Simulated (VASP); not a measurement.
# NaAg2 (Fd-3m) in VASP: single point with PBE

Aim: the single point of NaAg2 with PBE.

All numbers are computed with VASP 6.6.1; they aren't measurements. Logs are shortened: lines on timing, memory, paths and dates and some standing lists are left out, and cuts for length are marked.

## Step 1: Starting point

It takes space group Fd-3m (No. 227, cubic). Conventional cell: a = 7.901 Å, b = 7.901 Å, c = 7.901 Å, α = 90.00°, β = 90.00°, γ = 90.00°. Ag (site symmetry -3m) is surrounded by 6 Ag at 2.79 Å. Na (site symmetry -43m) has 12 Ag at 3.28 Å and 4 Na at 3.42 Å as nearest neighbours.

## Step 2: Single point, PBE

The input, INCAR:

```
SYSTEM = NaAg2
ALGO     = Fast           ! electronic algorithm
EDIFF    = 1E-6           ! SCF threshold, eV
ENCUT    = 520            ! plane-wave cutoff, eV
GGA      = PE             ! functional
ISIF     = 2              ! what is computed and relaxed
ISMEAR   = -1             ! smearing method
LASPH    = .True.         ! aspherical terms in the spheres
LCHARG   = .False.        ! write CHGCAR
LREAL    = .False.        ! projectors in reciprocal space
LWAVE    = .False.        ! write WAVECAR
NBANDS   = 38             ! bands
NELM     = 100            ! most SCF steps
PREC     = Accurate       ! precision mode
SIGMA    = 0.1            ! smearing width, eV
```

The input, KPOINTS:

```
k-points
0
Gamma
  8 8 8
  0 0 0
```

The input, POSCAR:

```
NaAg2
1.0
    0.0000000000      3.9503770000      3.9503770000
    3.9503770000      0.0000000000      3.9503770000
    3.9503770000      3.9503770000      0.0000000000
Ag Na
4 2
Direct
    0.6250000000      0.6250000000      0.6250000000
    0.1250000000      0.6250000000      0.6250000000
    0.6250000000      0.6250000000      0.1250000000
    0.6250000000      0.1250000000      0.6250000000
    0.0000000000      0.0000000000      0.0000000000
    0.2500000000      0.2500000000      0.2500000000
```

Potentials or basis: VASP PAW PBE potentials, release 64 (Ag, Na_pv).

The run is started by

```console
cat potpaw_PBE.64/Ag/POTCAR potpaw_PBE.64/Na_pv/POTCAR > POTCAR
mpirun -np 1 vasp_std > vasp.out
```

OUTCAR:

```text
SYSTEM = NaAg2
   EDIFF = 1E-6
   ENCUT = 520
   GGA = PE
   ISIF = 2
   ISMEAR = -1
   LASPH = .True.
   LREAL = .False.
   NELM = 100
   PREC = Accurate

 ion  position               nearest neighbor table
   1  0.625  0.625  0.625-   2 2.79   3 2.79   4 2.79   3 2.79   4 2.79   2 2.79
   2  0.125  0.625  0.625-   1 2.79   3 2.79   4 2.79   1 2.79   3 2.79   4 2.79
   3  0.625  0.625  0.125-   1 2.79   1 2.79   2 2.79   4 2.79   4 2.79   2 2.79
   4  0.625  0.125  0.625-   1 2.79   3 2.79   1 2.79   2 2.79   3 2.79   2 2.79
   5  0.000  0.000  0.000-
   6  0.250  0.250  0.250-

  LATTYP: Found a face centered cubic cell.
 ALAT       =     7.9007540000

  Lattice vectors:

 A1 = (   0.0000000000,   3.9503770000,   3.9503770000)
 A2 = (   3.9503770000,   0.0000000000,   3.9503770000)
 A3 = (   3.9503770000,   3.9503770000,   0.0000000000)

Analysis of symmetry for initial positions (statically):
=====================================================================
 Subroutine PRICEL returns:
 Original cell was already a primitive cell.

 Routine SETGRP: Setting up the symmetry group for a
 face centered cubic supercell.

 Subroutine GETGRP returns: Found 48 space group operations
 (whereof 24 operations were pure point group operations)
 out of a pool of 48 trial point group operations.

The static configuration has the point symmetry T_d .
 The point group associated with its full space group is O_h .

Analysis of symmetry for dynamics (positions and initial velocities):
=====================================================================
 Subroutine PRICEL returns:
 Original cell was already a primitive cell.

 Routine SETGRP: Setting up the symmetry group for a
 face centered cubic supercell.

 Subroutine GETGRP returns: Found 48 space group operations
 (whereof 24 operations were pure point group operations)
 out of a pool of 48 trial point group operations.

The dynamic configuration has the point symmetry T_d .
 The point group associated with its full space group is O_h .

 Subroutine INISYM returns: Found 48 space group operations
 (whereof 24 operations are pure point group operations),
 and found     1 'primitive' translations

----------------------------------------------------------------------------------------

                                     Primitive cell

  volume of cell :     123.2950

  direct lattice vectors                    reciprocal lattice vectors
     0.000000000  3.950377000  3.950377000    -0.126570198  0.126570198  0.126570198
     3.950377000  0.000000000  3.950377000     0.126570198 -0.126570198  0.126570198
     3.950377000  3.950377000  0.000000000     0.126570198  0.126570198 -0.126570198

  length of vectors
     5.586676730  5.586676730  5.586676730     0.219226014  0.219226014  0.219226014

  position of ions in fractional coordinates (direct lattice)
     0.625000000  0.625000000  0.625000000
     0.125000000  0.625000000  0.625000000
     0.625000000  0.625000000  0.125000000
     0.625000000  0.125000000  0.625000000
     0.000000000  0.000000000  0.000000000
     0.250000000  0.250000000  0.250000000

  ion indices of the primitive-cell ions
   primitive index   ion index
                 1           1
                 2           2
                 3           3
                 4           4
                 5           5
                 6           6

----------------------------------------------------------------------------------------

 KPOINTS: k-points

Automatic generation of k-mesh.
 Grid dimensions read from file:
 generate k-points for:    8    8    8

 Generating k-lattice:

  Cartesian coordinates                     Fractional coordinates (reciprocal lattice)
    -0.015821275  0.015821275  0.015821275     0.125000000  0.000000000  0.000000000
     0.015821275 -0.015821275  0.015821275     0.000000000  0.125000000  0.000000000
     0.015821275  0.015821275 -0.015821275     0.000000000  0.000000000  0.125000000

  Length of vectors
     0.027403252  0.027403252  0.027403252

  Shift w.r.t. Gamma in fractional coordinates (k-lattice)
     0.000000000  0.000000000  0.000000000

 Subroutine IBZKPT returns following result:
 ===========================================

 Found     29 irreducible k-points:

 Following reciprocal coordinates:
            Coordinates               Weight
  0.000000  0.000000  0.000000      1.000000
  0.125000  0.000000  0.000000      8.000000
  0.250000  0.000000  0.000000      8.000000
  0.375000  0.000000  0.000000      8.000000
  0.500000  0.000000  0.000000      4.000000
  0.125000  0.125000  0.000000      6.000000
[... 16 lines left out ...]
  0.500000  0.250000  0.125000     48.000000
 -0.375000  0.250000  0.125000     24.000000
 [... further k-points ...]
   k-points           NKPTS =     29   k-points in BZ     NKDIM =     29   number of bands    NBANDS=     38
   number of dos      NEDOS =    301   number of ions     NIONS =      6
   total plane-waves  NPLWV =  74088
   dimension x,y,z NGX =    42 NGY =   42 NGZ =   42
   dimension x,y,z NGXF=    84 NGYF=   84 NGZF=   84
   ions per type =               4   2
   NGX,Y,Z   is equivalent  to a cutoff of  12.50, 12.50, 12.50 a.u.
   NGXF,Y,Z  is equivalent  to a cutoff of  25.00, 25.00, 25.00 a.u.
 SYSTEM =  NaAg2
   PREC   = accura    normal or accurate (medium, high low for compatibility)
   ISTART =      0    job   : 0-new  1-cont  2-samecut
   ICHARG =      2    charge: 1-file 2-atom 10-const
   ISPIN  =      1    spin polarized calculation?
   LNONCOLLINEAR =      F non collinear calculations
   LSORBIT =      F    spin-orbit coupling
   LASPH  =      T    aspherical Exc in radial PAW
   ENCUT  =  520.0 eV  38.22 Ry    6.18 a.u.  10.39 10.39 10.39*2*pi/ulx,y,z
   NELM   =    100;   NELMIN=  2; NELMDL= -5     # of ELM steps
   EDIFF  = 0.1E-05   stopping-criterion for ELM
   LREAL  =      F    real-space projection
   EDIFFG = 0.1E-04   stopping-criterion for IOM
   NSW    =      0    number of steps for IOM
   IBRION =     -1    ionic relax: 0-MD 1-quasi-New 2-CG
   NFREE  =      0    steps in history (QN), initial steepest desc. (CG)
   ISIF   =      2    stress and relaxation
   ISYM   =      2    0-nonsym 1-usesym 2-fastsym
   POTIM  = 0.5000    time-step for ionic-motion
   TEBEG  =    0.0;   TEEND  =   0.0 temperature during run
   PSTRESS=    0.0 pullay stress
   NELECT =      58.0000    total number of electrons
   NUPDOWN=      -1.0000    fix difference up-down
   EMIN   =  10.00;   EMAX   =-10.00  energy-range for DOS
   EFERMI =   0.00;   METHOD = LEGACY
   ISMEAR =    -1;   SIGMA  =   0.10  broadening in eV -4-tet -1-fermi 0-gaus
   EFERMI_NEDOS =   21; number of points for ismear=-14 and -15
   IALGO  =     68    algorithm
   IMIX   =      4    mixing-type and parameters
     AMIX     =   0.40;   BMIX     =  1.00
     AMIX_MAG =   1.60;   BMIX_MAG =  1.00
  volume/ion in A,a.u.               =      20.55       138.67
  Fermi-wavevector in a.u.,A,eV,Ry     =   1.273217  2.406030 22.056139  1.621080
  Thomas-Fermi vector in A             =   2.406052
   LORBIT       =      0    0 simple, 1 ext, 2 COOP (PROOUT), +10 PAW based schemes
   GGA     = PE    functional components
   LHFCALC =     F    Hartree Fock is set to
   AEXX    =    0.0000 exact exchange contribution
   IVDW    =     0    specifies the selected vdW correction
   LEPSILON=     F    determine dielectric tensor
   LRPA    =     F    only Hartree local field effects (RPA)
 non-spin polarized calculation
 RMM-DIIS sequential band-by-band and
  energy-cutoff  :      520.00
  volume of cell :      123.30
 maximum number of plane-waves:      3341
 NGX is ok and might be reduce to    42
   NGX = 21   NGY = 21   NGZ = 21

 number of electron      58.0000010 magnetization

 Free energy of the ion-electron system (eV)
  ---------------------------------------------------
  ext. energy  EPLUGINS =         0.00000000
  ---------------------------------------------------
  free energy    TOTEN  =       -14.09181292 eV

  energy without entropy =      -14.04532820  energy(sigma->0) =      -14.06857056

 E-fermi :   5.0520     XC(G=0): -10.0480

 val. band max:        5.0255412228   @ k =   0.1250   0.0000   0.0000
 cond. band min:       5.1184890883   @ k =   0.1250   0.1250   0.0000
 fundamental gap:      0.0929478655
 Fermi energy:         5.0519562665

 k-point     1 :       0.0000    0.0000    0.0000
  band No.  band energies     occupation
      1     -19.1650      2.00000
      2     -19.1650      2.00000
      3     -19.1650      2.00000
      4     -19.1402      2.00000
      5     -19.1402      2.00000
      6     -19.1402      2.00000
[... 30 lines left out ...]
     37      10.2574      0.00000
     38      11.8719      0.00000

 k-point     2 :       0.1250    0.0000    0.0000
  band No.  band energies     occupation
      1     -19.1654      2.00000
      2     -19.1653      2.00000
      3     -19.1648      2.00000
      4     -19.1405      2.00000
      5     -19.1399      2.00000
      6     -19.1399      2.00000
[... 30 lines left out ...]
     37      10.7223      0.00000
     38      11.3336      0.00000

 k-point     3 :       0.2500    0.0000    0.0000
  band No.  band energies     occupation
      1     -19.1663      2.00000
      2     -19.1663      2.00000
      3     -19.1647      2.00000
      4     -19.1410      2.00000
      5     -19.1390      2.00000
      6     -19.1389      2.00000
[... 30 lines left out ...]
     37      11.1961      0.00000
     38      12.4063      0.00000

 k-point     4 :       0.3750    0.0000    0.0000
  band No.  band energies     occupation
      1     -19.1671      2.00000
      2     -19.1671      2.00000
      3     -19.1648      2.00000
      4     -19.1412      2.00000
      5     -19.1381      2.00000
      6     -19.1381      2.00000
[... 30 lines left out ...]
     37      11.9554      0.00000
     38      13.7635      0.00000
[... 703 lines left out ...]
      4     -19.1440      2.00000
      5     -19.1379      2.00000
      6     -19.1369      2.00000
[... 30 lines left out ...]
     37      12.2189      0.00000
     38      12.6142      0.00000

 k-point    23 :       0.5000    0.2500    0.1250
  band No.  band energies     occupation
      1     -19.1698      2.00000
      2     -19.1682      2.00000
      3     -19.1602      2.00000
      4     -19.1454      2.00000
      5     -19.1371      2.00000
      6     -19.1358      2.00000
[... 30 lines left out ...]
     37      11.8823      0.00000
     38      13.2835      0.00000

 k-point    24 :      -0.3750    0.2500    0.1250
  band No.  band energies     occupation
      1     -19.1703      2.00000
      2     -19.1685      2.00000
      3     -19.1596      2.00000
      4     -19.1460      2.00000
      5     -19.1367      2.00000
      6     -19.1354      2.00000
[... 30 lines left out ...]
     37      12.2281      0.00000
     38      13.2811      0.00000

 [... further k-points ...]
[... 5 lines left out ...]
  --------------------------------------------------------------------------------------
  -------------------------------------------------------------------------------------
  Total        1.8365852      1.8365852      1.8365852      0.0000000      0.0000000      0.0000000
  in kB       23.8658021     23.8658021     23.8658021      0.0000000      0.0000000      0.0000000
  external PRESSURE =      23.8658021 kB  Pullay stress =       0.0000000 kB

 VOLUME and BASIS-vectors are now :
 -----------------------------------------------------------------------------
  energy-cutoff  :      520.00
  volume of cell :      123.30
      direct lattice vectors                 reciprocal lattice vectors
     0.000000000  3.950377000  3.950377000    -0.126570198  0.126570198  0.126570198
     3.950377000  0.000000000  3.950377000     0.126570198 -0.126570198  0.126570198
     3.950377000  3.950377000  0.000000000     0.126570198  0.126570198 -0.126570198

 POSITION                                       TOTAL-FORCE (eV/Angst)
 -----------------------------------------------------------------------------------
      4.93797      4.93797      4.93797        -0.000000     -0.000000     -0.000000
      4.93797      2.96278      2.96278        -0.000000     -0.000000     -0.000000
      2.96278      2.96278      4.93797        -0.000000     -0.000000     -0.000000
      2.96278      4.93797      2.96278        -0.000000     -0.000000     -0.000000
      0.00000      0.00000      0.00000        -0.000000     -0.000000     -0.000000
      1.97519      1.97519      1.97519         0.000000      0.000000      0.000000
 -----------------------------------------------------------------------------------
    total drift:                                0.000000      0.000000      0.000000

  FREE ENERGIE OF THE ION-ELECTRON SYSTEM (eV)
  ---------------------------------------------------
  free  energy   TOTEN  =       -14.0918129176 eV

  energy  without entropy=      -14.0453282032  energy(sigma->0) =      -14.06857056
```

Wall time 2 min (1 thread of Intel Xeon Platinum 8375C at 2.90GHz (Ice Lake), shared host); peak memory 0.3 GiB.

Results:

* Free energy: -14.0918 eV
* Pressure: 2.4 GPa
* Band gap on the k mesh: none (metal or under the smearing width)

Levels at points of the mesh, in eV from the Fermi level:
```csv
k point,band 25,band 26,band 27,band 28,band 29,band 30,band 31,band 32,band 33,band 34
"(0.00, 0.00, 0.00)",-2.78,-2.78,-2.78,0.56,1.22,1.22,1.22,3.35,3.35,3.74
"(0.50, 0.00, 0.00)",-3.73,-3.73,-3.66,-2.78,0.68,1.69,1.69,2.05,2.05,4.78
"(0.50, 0.50, 0.00)",-3.77,-3.77,-3.43,-3.43,0.18,0.18,0.53,0.53,6.96,6.96
```
